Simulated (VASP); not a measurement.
# RbCaH3 (Pm-3m) in VASP: further runs

Aim: see how the results for RbCaH3 move with the level of theory and the settings. Levels: HSE06+D3(BJ), HSE06. Tasks: single point.

Everything below comes from runs of VASP 6.6.1. Logs are shortened: lines on timing, memory, paths and dates and some standing lists are left out, and cuts for length are marked.

### 1 The cell of the first run

It takes space group Pm-3m (No. 221, cubic). Conventional cell: a = 4.607 Å, b = 4.607 Å, c = 4.607 Å, α = 90.00°, β = 90.00°, γ = 90.00°. Rb (site symmetry m-3m) has 12 H at 3.26 Å and 8 Ca at 3.99 Å within 4.3 Å. Ca (site symmetry m-3m) has 6 H at 2.30 Å within 3.0 Å. Within 3.0 Å of H (site symmetry 4/mmm) lie 2 Ca at 2.30 Å.

### 2 Single point, HSE06+D3(BJ) (19.55 Å³/atom)

POSCAR reads:

```
RbCaH3
1.0
    4.6068358092      0.0000000000      0.0000000000
    0.0000000000      4.6068358092      0.0000000000
    0.0000000000      0.0000000000      4.6068358092
Rb Ca H
1 1 3
Direct
    0.0000000000      0.0000000000      0.0000000000
    0.5000000000      0.5000000000      0.5000000000
    0.0000000000      0.5000000000      0.5000000000
    0.5000000000      0.0000000000      0.5000000000
    0.5000000000      0.5000000000      0.0000000000
```

INCAR.step1 reads:

```
ALGO = Normal
EDIFF = 1E-5
ENCUT = 520
GGA = PE
ISIF = 2
ISMEAR = 0
LASPH = True
LCHARG = False
LREAL = False
LWAVE = True
NBANDS = 19
NELM = 60
PREC = Accurate
SIGMA = 0.01
```

INCAR.step2 reads:

```
ALGO = Normal
EDIFF = 1E-7
ENCUT = 520
GGA = PE
HFSCREEN = 0.2079
ISIF = 2
ISMEAR = 0
ISTART = 1
IVDW = 12
LASPH = True
LCHARG = False
LHFCALC = True
LREAL = False
LWAVE = False
NBANDS = 19
NELM = 60
PREC = Accurate
PRECFOCK = Fast
SIGMA = 0.01
VDW_A1 = 0.383
VDW_A2 = 5.685
VDW_S6 = 1.0
VDW_S8 = 2.31
```

KPOINTS reads:

```
k-points
0
Gamma
  4 4 4
```

Potentials or basis: VASP PAW PBE potentials, release 64 (Rb_sv, Ca_sv, H).

On the command line:

```bash
cat potpaw_PBE.64/Rb_sv/POTCAR potpaw_PBE.64/Ca_sv/POTCAR potpaw_PBE.64/H/POTCAR > POTCAR
cp INCAR.step1 INCAR
mpirun -np 1 vasp_std > vasp.out
cp INCAR.step2 INCAR
mpirun -np 1 vasp_std > vasp.out
```

OUTCAR:

```text
EDIFF = 1E-7
   ENCUT = 520
   GGA = PE
   HFSCREEN = 0.2079
   ISIF = 2
   ISMEAR = 0
   ISTART = 1
   IVDW = 12
   LASPH = True
   LHFCALC = True
   LREAL = False
   NELM = 60
   PREC = Accurate
   PRECFOCK = Fast
 IVDW          = 12

 ion  position               nearest neighbor table
   1  0.000  0.000  0.000-   3 3.26   4 3.26   5 3.26   3 3.26   4 3.26   3 3.26   5 3.26   3 3.26
                             4 3.26   5 3.26   4 3.26   5 3.26   2 3.99   2 3.99   2 3.99   2 3.99
   2  0.500  0.500  0.500-   1 3.99   1 3.99   1 3.99   1 3.99   1 3.99   1 3.99   1 3.99   1 3.99

   3  0.000  0.500  0.500-   1 3.26   1 3.26   1 3.26   1 3.26
   4  0.500  0.000  0.500-   1 3.26   1 3.26   1 3.26   1 3.26
   5  0.500  0.500  0.000-   1 3.26   1 3.26   1 3.26   1 3.26

  LATTYP: Found a simple cubic cell.
 ALAT       =     4.6068358092

  Lattice vectors:

 A1 = (   4.6068358092,   0.0000000000,   0.0000000000)
 A2 = (   0.0000000000,   4.6068358092,   0.0000000000)
 A3 = (   0.0000000000,   0.0000000000,   4.6068358092)

Analysis of symmetry for initial positions (statically):
=====================================================================
 Subroutine PRICEL returns:
 Original cell was already a primitive cell.

 Routine SETGRP: Setting up the symmetry group for a
 simple cubic supercell.

 Subroutine GETGRP returns: Found 48 space group operations
 (whereof 48 operations were pure point group operations)
 out of a pool of 48 trial point group operations.

The static configuration has the point symmetry O_h .

Analysis of symmetry for dynamics (positions and initial velocities):
=====================================================================
 Subroutine PRICEL returns:
 Original cell was already a primitive cell.

 Routine SETGRP: Setting up the symmetry group for a
 simple cubic supercell.

 Subroutine GETGRP returns: Found 48 space group operations
 (whereof 48 operations were pure point group operations)
 out of a pool of 48 trial point group operations.

The dynamic configuration has the point symmetry O_h .

 Subroutine INISYM returns: Found 48 space group operations
 (whereof 48 operations are pure point group operations),
 and found     1 'primitive' translations

[... 91 lines left out ...]
   ISIF   =      2    stress and relaxation
   ISYM   =      3    0-nonsym 1-usesym 2-fastsym
   POTIM  = 0.5000    time-step for ionic-motion
   TEBEG  =    0.0;   TEEND  =   0.0 temperature during run
   PSTRESS=    0.0 pullay stress
   NELECT =      22.0000    total number of electrons
   NUPDOWN=      -1.0000    fix difference up-down
   EMIN   =  10.00;   EMAX   =-10.00  energy-range for DOS
   EFERMI =   0.00;   METHOD = LEGACY
   ISMEAR =     0;   SIGMA  =   0.01  broadening in eV -4-tet -1-fermi 0-gaus
   EFERMI_NEDOS =   21; number of points for ismear=-14 and -15
   IALGO  =     38    algorithm
   IMIX   =      1    mixing-type and parameters
     AMIX     =   0.40;   BMIX     =  1.00
     AMIX_MAG =   1.60;   BMIX_MAG =  1.00
  volume/ion in A,a.u.               =      19.55       131.96
  Fermi-wavevector in a.u.,A,eV,Ry     =   0.995741  1.881677 13.490174  0.991500
  Thomas-Fermi vector in A             =   2.127782
   LORBIT       =      0    0 simple, 1 ext, 2 COOP (PROOUT), +10 PAW based schemes
   GGA     = PE    functional components
   LHFCALC =     T    Hartree Fock is set to
   PRECFOCK=fast      Normal, Fast or Accurate (Low or Medium for compatibility)
   ENCUT4O =  -1.0   cutoff for four orbital integrals eV
   NKREDX  =     1    reduce k-point grid by
   NKREDY  =     1    reduce k-point grid by
   NKREDZ  =     1    reduce k-point grid by
   AEXX    =    0.2500 exact exchange contribution
   HFSCREEN=    0.2079 screening length (either q_TF or 0.3 A-1)
   HFSCREENC=   0.2079 screening length for correlation (either q_TF or 0.3 A-1)
   ENCUTFOCK=  -1.0 apply spherical cutoff to Coloumb kernel
   IVDW    =    12    specifies the selected vdW correction
   LEPSILON=     F    determine dielectric tensor
   LRPA    =     F    only Hartree local field effects (RPA)
 non-spin polarized calculation
 Gauss-broadening in eV      SIGMA  =   0.01
  energy-cutoff  :      520.00
  volume of cell :       97.77
 maximum number of plane-waves:      2666
 NGX is ok and might be reduce to    36
  NGX = 20; NGY = 20; NGZ = 20

 number of electron      22.0000005 magnetization

 Free energy of the ion-electron system (eV)
  ---------------------------------------------------
  ext. energy  EPLUGINS =         0.00000000
  ---------------------------------------------------
  free energy    TOTEN  =       -16.67670780 eV

  energy without entropy =      -16.67670780  energy(sigma->0) =      -16.67670780

 E-fermi :  -2.0338     XC(G=0):  -6.4086

 val. band max:       -2.2085173540   @ k =   0.5000   0.0000   0.0000
 cond. band min:       2.2599388600   @ k =   0.5000   0.5000   0.0000
 fundamental gap:      4.4684562141
 Fermi energy:        -2.0337777638

 k-point     1 :       0.0000    0.0000    0.0000
  band No.  band energies     occupation
      1     -43.6137      2.00000
      2     -29.2553      2.00000
      3     -23.1443      2.00000
      4     -23.1443      2.00000
      5     -23.1443      2.00000
      6     -12.1482      2.00000
[... 197 lines left out ...]
      6     -12.2518      2.00000
[... 11 lines left out ...]
     18       8.2496      0.00000
     19       8.7375      0.00000

------------------------ aborting loop because EDIFF is reached ----------------------------------------

 Edisp (eV)   -0.82915

 E8    (eV) :    -0.5784

  FORCE on cell =-STRESS in cart. coord.  units (eV):
  Direction    XX          YY          ZZ          XY          YZ          ZX
  --------------------------------------------------------------------------------------
  -------------------------------------------------------------------------------------
  Total      -1.52420    -1.52420    -1.52420    -0.00000     0.00000     0.00000
  in kB     -24.97731   -24.97731   -24.97731    -0.00000     0.00000     0.00000
  external pressure =      -24.98 kB  Pullay stress =        0.00 kB

 VOLUME and BASIS-vectors are now :
 -----------------------------------------------------------------------------
  energy-cutoff  :      520.00
  volume of cell :       97.77
      direct lattice vectors                 reciprocal lattice vectors
     4.606835809  0.000000000  0.000000000     0.217068730  0.000000000  0.000000000
     0.000000000  4.606835809  0.000000000     0.000000000  0.217068730  0.000000000
     0.000000000  0.000000000  4.606835809     0.000000000  0.000000000  0.217068730

 POSITION                                       TOTAL-FORCE (eV/Angst)
 -----------------------------------------------------------------------------------
      0.00000      0.00000      0.00000         0.000000      0.000000      0.000000
      2.30342      2.30342      2.30342         0.000000      0.000000      0.000000
      0.00000      2.30342      2.30342         0.000000      0.000000      0.000000
      2.30342      0.00000      2.30342         0.000000      0.000000      0.000000
      2.30342      2.30342      0.00000         0.000000      0.000000      0.000000
 -----------------------------------------------------------------------------------
    total drift:                               -0.000000     -0.000000      0.000000

  FREE ENERGIE OF THE ION-ELECTRON SYSTEM (eV)
  ---------------------------------------------------
  free  energy   TOTEN  =       -17.5058624746 eV

  energy  without entropy=      -17.5058624746  energy(sigma->0) =      -17.50586247
```

OUTCAR.step1:

```text
EDIFF = 1E-5
   ENCUT = 520
   GGA = PE
   ISIF = 2
[... 439 lines left out ...]
      2.30342      2.30342      2.30342         0.000000      0.000000      0.000000
      0.00000      2.30342      2.30342         0.000000      0.000000      0.000000
      2.30342      0.00000      2.30342         0.000000      0.000000      0.000000
      2.30342      2.30342      0.00000         0.000000      0.000000      0.000000
 -----------------------------------------------------------------------------------
    total drift:                                0.000000      0.000000      0.000000

  FREE ENERGIE OF THE ION-ELECTRON SYSTEM (eV)
  ---------------------------------------------------
  free  energy   TOTEN  =       -14.9204760867 eV

  energy  without entropy=      -14.9204760867  energy(sigma->0) =      -14.92047609
```

OSZICAR.step1:

```text
N       E                     dE             d eps       ncg     rms          rms(c)
DAV:   1     0.148729935511E+03    0.14873E+03   -0.10159E+04   380   0.104E+03
DAV:   2    -0.668908505788E+01   -0.15542E+03   -0.15084E+03   436   0.256E+02
DAV:   3    -0.161503680717E+02   -0.94613E+01   -0.94305E+01   698   0.553E+01
DAV:   4    -0.164136770047E+02   -0.26331E+00   -0.26320E+00   516   0.791E+00
DAV:   5    -0.164229796781E+02   -0.93027E-02   -0.93018E-02   588   0.105E+00    0.680E+00
DAV:   6    -0.152579968273E+02    0.11650E+01   -0.10534E+00   416   0.370E+00    0.355E+00
DAV:   7    -0.149059793087E+02    0.35202E+00   -0.13546E+00   426   0.405E+00    0.114E+00
DAV:   8    -0.149234665203E+02   -0.17487E-01   -0.13102E-01   503   0.167E+00    0.292E-01
DAV:   9    -0.149206094258E+02    0.28571E-02   -0.63472E-03   464   0.382E-01    0.112E-01
DAV:  10    -0.149204502984E+02    0.15913E-03   -0.26525E-03   497   0.259E-01    0.397E-02
DAV:  11    -0.149204977506E+02   -0.47452E-04   -0.30934E-04   489   0.845E-02    0.290E-02
DAV:  12    -0.149204764328E+02    0.21318E-04   -0.96879E-05   481   0.416E-02    0.657E-03
DAV:  13    -0.149204760867E+02    0.34615E-06   -0.33919E-06   264   0.100E-02
   1 F= -.14920476E+02 E0= -.14920476E+02  d E =-.386031E-82
```

It took 5.7 min on 1 thread of Intel Xeon 6975P-C (Granite Rapids), shared host; peak memory 0.32 GiB.

What came out:

```
Free energy                : -17.5059 eV
Pressure                   : -2.5 GPa
Band gap on the k mesh     : 4.47 eV (least direct gap 4.47 eV)
Dispersion energy per atom : -0.166 eV
```

Caveat: the PAW data sets were made with another functional, which shifts forces and pressure a little. A k mesh can miss the band edges.

### 3 Single point, HSE06 (20.31 Å³/atom)

This run uses another cell than the first one, of 20.31 Å³/atom.

POSCAR: that of step 2 with these lines changed.

```diff
@@ -2,5 +2,5 @@
 1.0
-    4.6068358092      0.0000000000      0.0000000000
-    0.0000000000      4.6068358092      0.0000000000
-    0.0000000000      0.0000000000      4.6068358092
+    4.6651563777      0.0000000000      0.0000000000
+    0.0000000000      4.6651563777      0.0000000000
+    0.0000000000      0.0000000000      4.6651563777
 Rb Ca H
```

INCAR.step1 reads:

```
PREC = Accurate ; ENCUT = 520
EDIFF = 1E-5 ; ISMEAR = 0
SIGMA = 0.01 ; LREAL = False
LASPH = True ; NELM = 100
ALGO = Normal ; ISIF = 2
LWAVE = True ; LCHARG = False
GGA = PE ; NBANDS = 19
```

INCAR.step2 reads:

```
PREC = Accurate ; ENCUT = 520
EDIFF = 1E-6 ; ISMEAR = 0
SIGMA = 0.01 ; LREAL = False
LASPH = True ; NELM = 100
ALGO = Normal ; ISIF = 2
LWAVE = False ; LCHARG = False
GGA = PE ; LHFCALC = True
HFSCREEN = 0.2079 ; PRECFOCK = Fast
ISTART = 1 ; NBANDS = 19
```

KPOINTS reads:

```
regular mesh
0
Gamma
  4 4 4
```

Potentials or basis: VASP PAW PBE potentials, release 64 (Rb_sv, Ca_sv, H).

On the command line:

```bash
cat potpaw_PBE.64/Rb_sv/POTCAR potpaw_PBE.64/Ca_sv/POTCAR potpaw_PBE.64/H/POTCAR > POTCAR
cp INCAR.step1 INCAR
mpirun -np 1 vasp_std > vasp.out
cp INCAR.step2 INCAR
mpirun -np 1 vasp_std > vasp.out
```

OUTCAR:

```text
PREC = Accurate
   ENCUT = 520
   EDIFF = 1E-6
   ISMEAR = 0
   LREAL = False
   LASPH = True
   NELM = 100
   ISIF = 2
   GGA = PE
   LHFCALC = True
   HFSCREEN = 0.2079
   PRECFOCK = Fast
   ISTART = 1

 ion  position               nearest neighbor table
   1  0.000  0.000  0.000-   3 3.30   4 3.30   5 3.30   3 3.30   4 3.30   3 3.30   5 3.30   3 3.30
                             4 3.30   5 3.30   4 3.30   5 3.30   2 4.04   2 4.04   2 4.04   2 4.04
   2  0.500  0.500  0.500-   1 4.04   1 4.04   1 4.04   1 4.04   1 4.04   1 4.04   1 4.04   1 4.04

   3  0.000  0.500  0.500-   1 3.30   1 3.30   1 3.30   1 3.30
   4  0.500  0.000  0.500-   1 3.30   1 3.30   1 3.30   1 3.30
   5  0.500  0.500  0.000-   1 3.30   1 3.30   1 3.30   1 3.30

  LATTYP: Found a simple cubic cell.
 ALAT       =     4.6651563777

  Lattice vectors:

 A1 = (   4.6651563777,   0.0000000000,   0.0000000000)
 A2 = (   0.0000000000,   4.6651563777,   0.0000000000)
 A3 = (   0.0000000000,   0.0000000000,   4.6651563777)

Analysis of symmetry for initial positions (statically):
=====================================================================
 Subroutine PRICEL returns:
 Original cell was already a primitive cell.

 Routine SETGRP: Setting up the symmetry group for a
 simple cubic supercell.

 Subroutine GETGRP returns: Found 48 space group operations
 (whereof 48 operations were pure point group operations)
 out of a pool of 48 trial point group operations.

The static configuration has the point symmetry O_h .

Analysis of symmetry for dynamics (positions and initial velocities):
=====================================================================
 Subroutine PRICEL returns:
 Original cell was already a primitive cell.

 Routine SETGRP: Setting up the symmetry group for a
 simple cubic supercell.

 Subroutine GETGRP returns: Found 48 space group operations
 (whereof 48 operations were pure point group operations)
 out of a pool of 48 trial point group operations.
[... 120 lines left out ...]
   ENCUT4O =  -1.0   cutoff for four orbital integrals eV
   NKREDX  =     1    reduce k-point grid by
   NKREDY  =     1    reduce k-point grid by
   NKREDZ  =     1    reduce k-point grid by
   AEXX    =    0.2500 exact exchange contribution
   HFSCREEN=    0.2079 screening length (either q_TF or 0.3 A-1)
   HFSCREENC=   0.2079 screening length for correlation (either q_TF or 0.3 A-1)
   ENCUTFOCK=  -1.0 apply spherical cutoff to Coloumb kernel
   IVDW    =     0    specifies the selected vdW correction
   LEPSILON=     F    determine dielectric tensor
   LRPA    =     F    only Hartree local field effects (RPA)
 non-spin polarized calculation
 Gauss-broadening in eV      SIGMA  =   0.01
  energy-cutoff  :      520.00
  volume of cell :      101.53
 maximum number of plane-waves:      2800
 NGX is ok and might be reduce to    36
  NGX = 20; NGY = 20; NGZ = 20

 number of electron      22.0000007 magnetization

 Free energy of the ion-electron system (eV)
  ---------------------------------------------------
  ext. energy  EPLUGINS =         0.00000000
  ---------------------------------------------------
  free energy    TOTEN  =       -16.64177625 eV

  energy without entropy =      -16.64177625  energy(sigma->0) =      -16.64177625

 E-fermi :  -2.1130     XC(G=0):  -6.3048

 val. band max:       -2.2785288218   @ k =   0.5000   0.0000   0.0000
 cond. band min:       2.1425367705   @ k =   0.5000   0.5000   0.0000
 fundamental gap:      4.4210655923
 Fermi energy:        -2.1129558393

 k-point     1 :       0.0000    0.0000    0.0000
  band No.  band energies     occupation
      1     -43.8605      2.00000
      2     -29.4223      2.00000
      3     -23.3839      2.00000
      4     -23.3839      2.00000
      5     -23.3839      2.00000
      6     -12.3159      2.00000
[... 197 lines left out ...]
      6     -12.4068      2.00000
[... 11 lines left out ...]
     18       7.8676      0.00000
     19       8.4602      0.00000

------------------------ aborting loop because EDIFF is reached ----------------------------------------

  FORCE on cell =-STRESS in cart. coord.  units (eV):
  Direction    XX          YY          ZZ          XY          YZ          ZX
  --------------------------------------------------------------------------------------
  -------------------------------------------------------------------------------------
  Total       -1.2051523     -1.2051523     -1.2051523      0.0000000      0.0000000      0.0000000
  in kB      -19.0175213    -19.0175213    -19.0175213      0.0000000      0.0000000      0.0000000
  external PRESSURE =     -19.0175213 kB  Pullay stress =       0.0000000 kB

 VOLUME and BASIS-vectors are now :
 -----------------------------------------------------------------------------
  energy-cutoff  :      520.00
  volume of cell :      101.53
      direct lattice vectors                 reciprocal lattice vectors
     4.665156378  0.000000000  0.000000000     0.214355087  0.000000000  0.000000000
     0.000000000  4.665156378  0.000000000     0.000000000  0.214355087  0.000000000
     0.000000000  0.000000000  4.665156378     0.000000000  0.000000000  0.214355087

 POSITION                                       TOTAL-FORCE (eV/Angst)
 -----------------------------------------------------------------------------------
      0.00000      0.00000      0.00000         0.000000      0.000000      0.000000
      2.33258      2.33258      2.33258         0.000000      0.000000      0.000000
      0.00000      2.33258      2.33258         0.000000      0.000000      0.000000
      2.33258      0.00000      2.33258         0.000000      0.000000      0.000000
      2.33258      2.33258      0.00000         0.000000      0.000000      0.000000
 -----------------------------------------------------------------------------------
    total drift:                               -0.000001      0.000001      0.000001

  FREE ENERGIE OF THE ION-ELECTRON SYSTEM (eV)
  ---------------------------------------------------
  free  energy   TOTEN  =       -16.6417762550 eV

  energy  without entropy=      -16.6417762550  energy(sigma->0) =      -16.64177625
```

Run time: 5.3 min. Hardware: 1 thread of Intel Xeon 6975P-C (Granite Rapids), shared host; peak memory 0.32 GiB.

What came out:

| Quantity | Value |
| --- | --- |
| Free energy | -16.6418 eV |
| Pressure | -1.9 GPa |
| Band gap on the k mesh | 4.42 eV (least direct gap 4.48 eV) |

Caveat: the PAW data sets were made with another functional, which shifts forces and pressure a little.

(Part 1 of 2 ends here.)
